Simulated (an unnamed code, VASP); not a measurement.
# LiBH4: VASP beside the unnamed code, part 2 of 2

Aim: how closely do two programs agree when they are given the same cell, functional and k mesh? The cell is taken from a series of runs on this material, whose earlier steps may have relaxed, scaled, displaced or heated it; both programs get it as it stands.

VASP 6.6.1 and the unnamed code.

So far. Step 2 (VASP: single point, HSE06): The run ends at a pressure of -0.85 GPa, with forces up to 0.11 eV/Å.

### 3. The unnamed code: single point, HSE06

Level of this step: the unnamed code beside VASP: Kohn-Sham DFT, plane waves, HSE06 (unnamed code).

The unnamed code runs on its default PAW (the set named soft_2) files.

The same cell, functional and mesh now go to the unnamed code, which takes its cutoff from its data sets.

Input file input.yaml:

```yaml
crystal:
  lattice:
    - [4.2027826574, 0.0, 0.0]
    - [-2.1013913287, 3.6397165479, 0.0]
    - [0.0, 0.0, 7.42011763]
  atoms:
    - { symbol: Li, position: [0.33333333, 0.66666667, 0.11395377] }
    - { symbol: Li, position: [0.66666667, 0.33333333, 0.61395377] }
    - { symbol: B, position: [0.33333333, 0.66666667, 0.53559728] }
    - { symbol: B, position: [0.66666667, 0.33333333, 0.03559728] }
    - { symbol: H, position: [0.33333333, 0.66666667, 0.3712784] }
    - { symbol: H, position: [0.66666667, 0.33333333, 0.8712784] }
    - { symbol: H, position: [0.17516141, 0.35032282, 0.59138218] }
    - { symbol: H, position: [0.64967718, 0.82483859, 0.59138218] }
    - { symbol: H, position: [0.17516141, 0.82483859, 0.59138218] }
    - { symbol: H, position: [0.82483859, 0.64967718, 0.09138218] }
    - { symbol: H, position: [0.35032282, 0.17516141, 0.09138218] }
    - { symbol: H, position: [0.82483859, 0.17516141, 0.09138218] }
kpoints:
  mp_grid: { grid: [6, 6, 2] }
  band_path:
    path:
      - [0.0, 0.0, 0.0]
      - [0.5, 0.0, 0.0]
      - [0.3333333333, 0.3333333333, 0.0]
      - [0.0, 0.0, 0.5]
      - [0.5, 0.0, 0.5]
      - [0.3333333333, 0.3333333333, 0.5]
      - [0.0, -0.5, 0.25]
    npoints: 1
hamiltonian:
  xc: hse06
scf:
  occupations: { method: fixed }
  n_extra_bands: 8
output:
  forces: true
  stress: true
  eigenvalues: true
```

Numbers of over 12 decimals in the logs are rounded to 6 here.

Log:

```text
Warning: output.stress: scf.convergence.dr2_threshold = 1e-7 eV (the SCF's general default) is looser than the 1.2e-9 eV advised for a printed stress (1e-10 eV for each atom of the cell: 12). What an SCF threshold leaves in a stress goes as its square root, and in the free energy as the threshold itself, and one threshold admits the most on a small cell: [figures from the program's tests cut] Set scf.convergence.dr2_threshold to 1.2e-9 eV or tighter. The threshold is an SCF's pass mark: one that does not reach it within its budget of iterations ends unconverged, or closes short of it on a stop that the run arms, and scf.convergence.dr2_threshold's page says what that costs each kind of run
Warning: output.stress: scf.exx.energy_threshold = 1e-6 eV is looser than the 1.2e-7 eV advised for a stress under a hybrid functional (1e-8 eV for each atom of the cell: 12). Every SCF of the exchange loop can meet its threshold on dr2 while the loop round them stops early: no threshold on dr2 bounds what that leaves in the stress. Set scf.exx.energy_threshold to 1.2e-7 eV or tighter. The threshold is the loop's pass mark: a loop that does not reach it within its budget of cycles ends unconverged, and scf.exx.energy_threshold's page has the law
scf.n_extra_bands = 8 over 10 filled bands (N_el = 20.0): the run solves 18 bands
GPUs: using 1 of 1 available (devices: 1).
Engine: dft, x86_64-unknown-linux-gnu
Pseudopotentials: kind: paw
Pseudopotential: Li, paw, valence charge 3, recommended cutoff 420 eV (normal), Li.paw
Pseudopotential: B, paw, valence charge 3, recommended cutoff 420 eV (normal), B.paw
Pseudopotential: H, paw, valence charge 1, recommended cutoff 420 eV (normal), H.paw
Functional definition: HSE06
  parameter a = 0.25
  parameter omega = 0.11/bohr
  exchange = pbe_x - a*pbe_x_sr(omega) + a*exact_x_sr(omega)
  correlation = pbe_c
davidson cushion auto → on  (no smearing: the cushion is to keep the highest requested band from converging to the state above it; pin scf.eigensolver.cushion to override)
device memory: the entry about to start is reckoned to put 0.7 GiB on a device that reports 70.3 GiB free (of which the cap on the GPU budget leaves the run 24.0 GiB)
GPU FFT provider: cuFFT
GPU libraries: cuBLAS 13.8.2, cuFFT 12.4.0, cuSOLVER 12.3.4
Crystal: 12 atoms, lattice volume = 113.505 Å³
Basis set: ecut = 420 eV, 2191 PW (Γ), exchange–correlation on 60×60×100 points (8 copies of the dense FFT grid, shifted against one another)
Bands: 18, of which v1, the nominal top of the filled ones, is band 10 counted from 1 (9 counted from 0)
Symmetry: 12 space group operations
Space group: P63mc (ITA 186), of the structure as read, at distance tolerance 4.8e-5 Å
k-points: 14 of 72
Non-local potential: Li, projectors of the file, l = 0: 3, l = 1: 2, l = 2: 1
Non-local potential: B, projectors of the file, l = 0: 2, l = 1: 2, l = 2: 1
Non-local potential: H, projectors of the file, l = 0: 2, l = 1: 1
PAW form: soft (Blöchl's): semilocal exchange-correlation on the pseudo side does not see the compensation charge
PAW frozen core: B, regenerated for the run's functional, and the local potential with it (the file was generated under x = pbe(κ = 0.804, μ = 0.219515), c = pbe(β = 0.066725))
PAW one-centre angular grid: Li, 110 points (default); XC on 96 Gauss nodes
PAW one-centre angular grid: B, 110 points (default); XC on 64 Gauss nodes
PAW one-centre angular grid: H, 110 points (default); XC on 64 Gauss nodes
Initial density: superposition of atomic densities (neutral atoms: chi_scale 0, normalization atom), corrected by the library's trained network
Initial wavefunctions: pseudopotential atomic-orbital guess
GPU buffer pool allocated for 45000 grid points (all kernels)
GPU transforms: local potential and band sums: pruned to the plane-wave sphere, on 30×30×50
Functional: x = pbe(κ = 0.804, μ = 0.219515), c = pbe(β = 0.066725), warm-up for x = pbe(κ = 0.804, μ = 0.219515) + 0.25 (exact − pbe) at short range (hse, ω = 0.207870 Å⁻¹), c = pbe(β = 0.066725); HSE06 as pw.x's `hse` composes it (authors' and Libxc's form: `xc: wpbeh`)
SCF iter   1: F=—  HF=-851.883071 eV  |F-HF|=—  |Δ(HF+E_count)|=         —  Δρ=1.74e-3  dr2=3.53e-3  ethr=1.77e-3  ⟨swp⟩=2.0  Hψ=1999  notcnv=0
preconditioner: auto → none  [insulator: Δε(μ)=6.829 eV  Ē_g=11.150 eV  n_scr=22 (ndim 8)  ℏωp=13.9 eV  f_vac=0.091]
SCF iter   2: F=-851.884513 eV  HF=-851.883701 eV  |F-HF|=8.12e-4  |Δ(HF+E_count)|=   6.30e-4  Δρ=8.67e-4  dr2=5.87e-4  ethr=1.76e-5  ⟨swp⟩=3.2  Hψ=655  notcnv=0
SCF 1 stopped early in 2 iterations: F = -851.884513 eV  dr2 = 5.87e-4
  greatest PAW one-centre occupation: 1.000 electrons in one spin orbital (limit 2), on the Li atom at site 1 (counted from 0), in its partial waves of l = 0
device memory: the entry about to start is reckoned to put 1.2 GiB (of the 1.3 GiB reckoned in all, the device holds 0.1 GiB already) on a device that reports 70.5 GiB free (of which the cap on the GPU budget leaves the run 23.9 GiB)
GPU FFT provider: cuFFT
GPU libraries: cuBLAS 13.8.2, cuFFT 12.4.0, cuSOLVER 12.3.4
Initial density: handed on by an earlier stage of this run
Initial wavefunctions: those handed on with the density
GPU buffer pool allocated for 45000 grid points (all kernels)
[...]
Frozen-core exchange: fock
SCF iter   1: F=—  HF=-852.619324 eV  |F-HF|=—  |Δ(HF+E_count)|=         —  Δρ=2.25e-3  dr2=3.14e-3  ethr=2.94e-5  ⟨swp⟩=6.5  Hψ=1202  notcnv=0
preconditioner: auto → none  [insulator: Δε(μ)=8.063 eV  Ē_g=12.762 eV  n_scr=22 (ndim 8)  ℏωp=13.9 eV  f_vac=0.086]
SCF iter   2: F=—  HF=-852.618692 eV  |F-HF|=—  |Δ(HF+E_count)|=   6.32e-4  Δρ=1.02e-3  dr2=7.65e-4  ethr=1.43e-5  ⟨swp⟩=3.0  Hψ=625  notcnv=0
SCF iter   3: F=—  HF=-852.621813 eV  |F-HF|=—  |Δ(HF+E_count)|=   3.12e-3  Δρ=3.98e-4  dr2=1.45e-4  ethr=2.49e-6  ⟨swp⟩=3.9  Hψ=837  notcnv=0
iter 4 solved again at ethr=3.49e-9 eV; its pass at ethr=6.89e-7 eV (dr2=6.99e-7 eV) is discarded
SCF iter   4: F=—  HF=-852.621770 eV  |F-HF|=—  |Δ(HF+E_count)|=   4.26e-5  Δρ=2.77e-5  dr2=3.57e-6  ethr=3.49e-9  ⟨swp⟩=4.1  Hψ=1492  notcnv=0
SCF iter   5: F=—  HF=-852.621795 eV  |F-HF|=—  |Δ(HF+E_count)|=   2.48e-5  Δρ=4.27e-5  dr2=1.84e-6  ethr=3.49e-9  ⟨swp⟩=4.7  Hψ=984  notcnv=0
SCF iter   6: F=-852.621794 eV  HF=-852.621794 eV  |F-HF|=9.13e-10  |Δ(HF+E_count)|=   6.24e-7  Δρ=3.47e-6  dr2=7.28e-8  ethr=3.49e-9  ⟨swp⟩=3.0  Hψ=784  notcnv=0
SCF 2 converged in 6 iterations: F = -852.621794 eV  dr2 = 7.28e-8
  Residual-converged pass: ⟨swp⟩=2.1  Hψ=452  notcnv=0  max |occ|·‖R‖ = 6.7e-6 eV (tolerance 6.7e-6 eV)  dr2=7.32e-8  dr2_onsite=1.29e-9  max |Δocc| = 0.0e0
  greatest PAW one-centre occupation: 0.999 electrons in one spin orbital (limit 2), on the Li atom at site 1 (counted from 0), in its partial waves of l = 0
hybrid outer 1: dexx = +3.502e-3 eV, tail = 5.26e-6 eV
GPU FFT provider: cuFFT
GPU libraries: cuBLAS 13.8.2, cuFFT 12.4.0, cuSOLVER 12.3.4
GPU buffer pool allocated for 45000 grid points (all kernels)
GPU transforms: local potential and band sums: pruned to the plane-wave sphere, on 30×30×50
Exchange kernel: α = 0.2500, screened, ω = 0.2079 Å⁻¹, Wigner–Seitz truncation, v(0) = 1039.8698 eV·Å³, q-mesh 6×6×2, nearest image of the exchange supercell L = 14.84 Å, pair-density grid 20×20×32, without the augmentation charges, whose exchange is taken in its separable form by FFT convolution over the k-point mesh (sized by the pseudopotential files, 25×25×50 at the most), smooth part of the exact exchange by density-matrix convolution in up to 2.55 GiB of GPU memory as planned if the GPU has room (build and FFT work areas not counted)
Frozen-core exchange: fock
SCF iter   1: F=—  HF=-852.621875 eV  |F-HF|=—  |Δ(HF+E_count)|=         —  Δρ=1.58e-5  dr2=3.49e-7  ethr=1.32e-7  ⟨swp⟩=3.3  Hψ=617  notcnv=0
preconditioner: auto → none  [insulator: Δε(μ)=8.079 eV  Ē_g=12.770 eV  n_scr=22 (ndim 8)  ℏωp=13.9 eV  f_vac=0.087]
SCF iter   2: F=—  HF=-852.621875 eV  |F-HF|=—  |Δ(HF+E_count)|=   4.27e-8  Δρ=5.53e-6  dr2=2.49e-8  ethr=1.43e-9  ⟨swp⟩=3.7  Hψ=793  notcnv=0
SCF iter   3: F=-852.621875 eV  HF=-852.621875 eV  |F-HF|=1.42e-9  |Δ(HF+E_count)|=   7.52e-8  Δρ=1.65e-6  dr2=3.09e-9  ethr=7.95e-11  ⟨swp⟩=4.6  Hψ=845  notcnv=0  defer=3
SCF 3 converged in 3 iterations: F = -852.621875 eV  dr2 = 3.09e-9
  Residual-converged pass: ⟨swp⟩=3.0  Hψ=479  notcnv=0  max |occ|·‖R‖ = 1.1e-6 eV (tolerance 1.1e-6 eV)  dr2=3.12e-9  dr2_onsite=1.24e-10  max |Δocc| = 0.0e0
hybrid outer 2: dexx = +9.212e-8 eV, tail = 7.84e-9 eV, Δε = 2.59e-4 eV (about 1.02e-5 eV left of the loop's levels), ΔF = 1.59e-3 eV/Å (tail 1.50e-4)
device memory: the entry about to start is reckoned to put 0.4 GiB on a device that reports 73.6 GiB free (of which the cap on the GPU budget leaves the run 24.0 GiB)
NSCF: frozen V_eff on 7 k-points
hybrid SCF converged: 2 outer / 9 inner (+2 warm-up), last move |dexx| = 9.21e-8 eV, tail = 7.84e-9 eV
Stability not checked: this state was not tested for a lower state beside it, because the functional holds exact exchange (a hybrid, or Hartree-Fock), whose exchange loop this test does not read (fock_operator; see scf.lower_state_search)
Free energy (F): -852.621875 eV
Frozen-core exchange: fock
Harris-Foulkes:  -852.621875 eV  (|F-HF|=1.42e-9)
Internal energy: -852.621875 eV  (E = F + TS)
E sigma→0 (E₀):  -852.621875 eV
Fermi energy:    -3.843871 eV
--- Per-component energies (eV) ---
  E_band       = -299.202067
  E_kinetic    = 254.393132
  E_local      = -622.983840  (includes V_loc(G=0)·N_el)
  E_nonlocal   = -31.429147
  E_hartree    = 184.512887
  E_xc         = -130.004808
  E_vxc        = -160.344149  (∫ρ·V_xc dr)
  E_exx        = -48.540695  (= α·E_x^exact, valence–valence)
  E_paw        = -185.295417  (= ΣΔE_a)
  E_vpaw       = -10.772450  (= ΣTr[D̂ρ^β])
  E_aug_tail   = -0.010488  (compensation charges beyond the density's cutoff)
  E_ewald      = -273.238385
  E_core_change = -0.025113  (= ΣΔE_core)
  E_smearing   = -0.000000  (= −TS)
  E_closure    = -0.000001  (closes the sum)
  Σ components = -852.621875   (vs F -852.621875, Δ=0.00e0)
--- Forces (eV/Å), atoms counted from 1 ---
  atom   1  Li    -0.00000000    -0.00000000     0.00781946
  atom   2  Li     0.00000000     0.00000000     0.00781946
  atom   3  B      0.00000000     0.00000000    -0.00006534
  atom   4  B      0.00000000    -0.00000000    -0.00006534
  atom   5  H      0.00000000     0.00000000     0.10405409
  atom   6  H      0.00000000    -0.00000000     0.10405409
  atom   7  H     -0.00000000     0.10859562    -0.03730941
  atom   8  H     -0.09404657    -0.05429781    -0.03730941
  atom   9  H      0.09404657    -0.05429781    -0.03730941
  atom  10  H     -0.00000000    -0.10859562    -0.03730941
  atom  11  H      0.09404657     0.05429781    -0.03730941
  atom  12  H     -0.09404657     0.05429781    -0.03730941
  max |Σ_I F_I| component: 2.40e-4 eV/Å
--- Stress (GPa, compression-positive) ---
       -0.844648       0.000000       0.000000
        0.000000      -0.844648       0.000000
        0.000000       0.000000      -0.711464
  P = ⅓ Tr σ = -0.8003 GPa (-8.003 kbar)
--- Band table (eV; the first three rows and the last of 14) ---
  k-point 0: bands = [... 6 lower, -3.8636, -3.8636, -3.8439, -3.8439, 4.4117, 5.0774, 5.8614, 5.9353, ... 4 higher]
  k-point 1: bands = [... 6 lower, -3.8533, -3.8533, -3.8533, -3.8533, 4.9428, 4.9428, 6.0004, 6.0004, ... 4 higher]
  k-point 2: bands = [... 6 lower, -4.2962, -4.0537, -4.0439, -3.9211, 4.7231, 5.0612, 5.8175, 6.0212, ... 4 higher]
  k-point 13: bands = [... 6 lower, -5.0054, -5.0054, -4.1643, -4.1643, 5.2251, 5.2251, 6.0591, 6.0591, ... 4 higher]
```

Elapsed: 25 s, on 1 × NVIDIA H100 80GB HBM3 (shared by up to 3 runs) with 3 threads of AMD EPYC 7R13 (Zen 3), shared host.

The column dr2 measures how far the density is from self-consistency, as an energy; F and HF (Harris–Foulkes) agree once it is small.

### 4. Comparison

Known differences besides the potentials themselves: exact exchange at q = 0 is treated differently, which shows on coarse meshes; VASP keeps PBE cores, the unnamed code makes them for the functional; fixed occupations in the unnamed code, narrow Gaussian smearing in VASP; the cutoff is 420 eV in the unnamed code and 650 eV in VASP; VASP takes a coarser grid for exact exchange (PRECFOCK = Fast). Total energies have different zeros and are not compared.

Compared:

| quantity | unnamed code | VASP | difference |
| --- | --- | --- | --- |
| pressure (GPa) | -0.80 | -0.85 | +0.05 |
| gap on the k mesh (eV) | 8.079 | 8.078 | +0.001 |

Forces on 7 of the 12 atoms, those with the largest forces and the largest differences (eV/Å; atoms numbered as in POSCAR):

```
atom         unnamed x, y, z            VASP x, y, z
  H5     0.000, 0.000, 0.104     0.000, 0.000, 0.100
  H7    0.000, 0.109, -0.037    0.000, 0.104, -0.036
  H8  -0.094, -0.054, -0.037  -0.090, -0.052, -0.036
  H9   0.094, -0.054, -0.037   0.090, -0.052, -0.036
 H10   0.000, -0.109, -0.037   0.000, -0.104, -0.036
 H11    0.094, 0.054, -0.037    0.090, 0.052, -0.036
 H12   -0.094, 0.054, -0.037   -0.090, 0.052, -0.036
```

The forces differ by 2.1 meV/Å r.m.s., which is 4.2 % of the r.m.s. force of 0.051 eV/Å (both taken over all components). A gap on the mesh is an upper bound, since the band edges may lie between its points.

### 5. What came out

```json
{"r.m.s. force difference (single point, HSE06)": "2.1 meV/Å"}
```

The r.m.s. force difference is 2.1 meV/Å (single point, HSE06), within the 12 meV/Å picked in this series as the mark of a large difference. How closely two codes agree says nothing of how well the functional describes the real material.

[Lines on the potential files, build, host, timing and source positions are cut from VASP's logs without a mark.]

[Logs are printed without paths, hosts, clocks, repeated set-up lines and the standing remarks that a program may print on its own settings, such as how far it seeks lower states.]

[Hosts, paths, dates, database ids (printed as entryN), source tags and the programs' standing remarks are cut or masked in the printed files.]

[VASP runs that did not converge can be left out without a line of their own.]
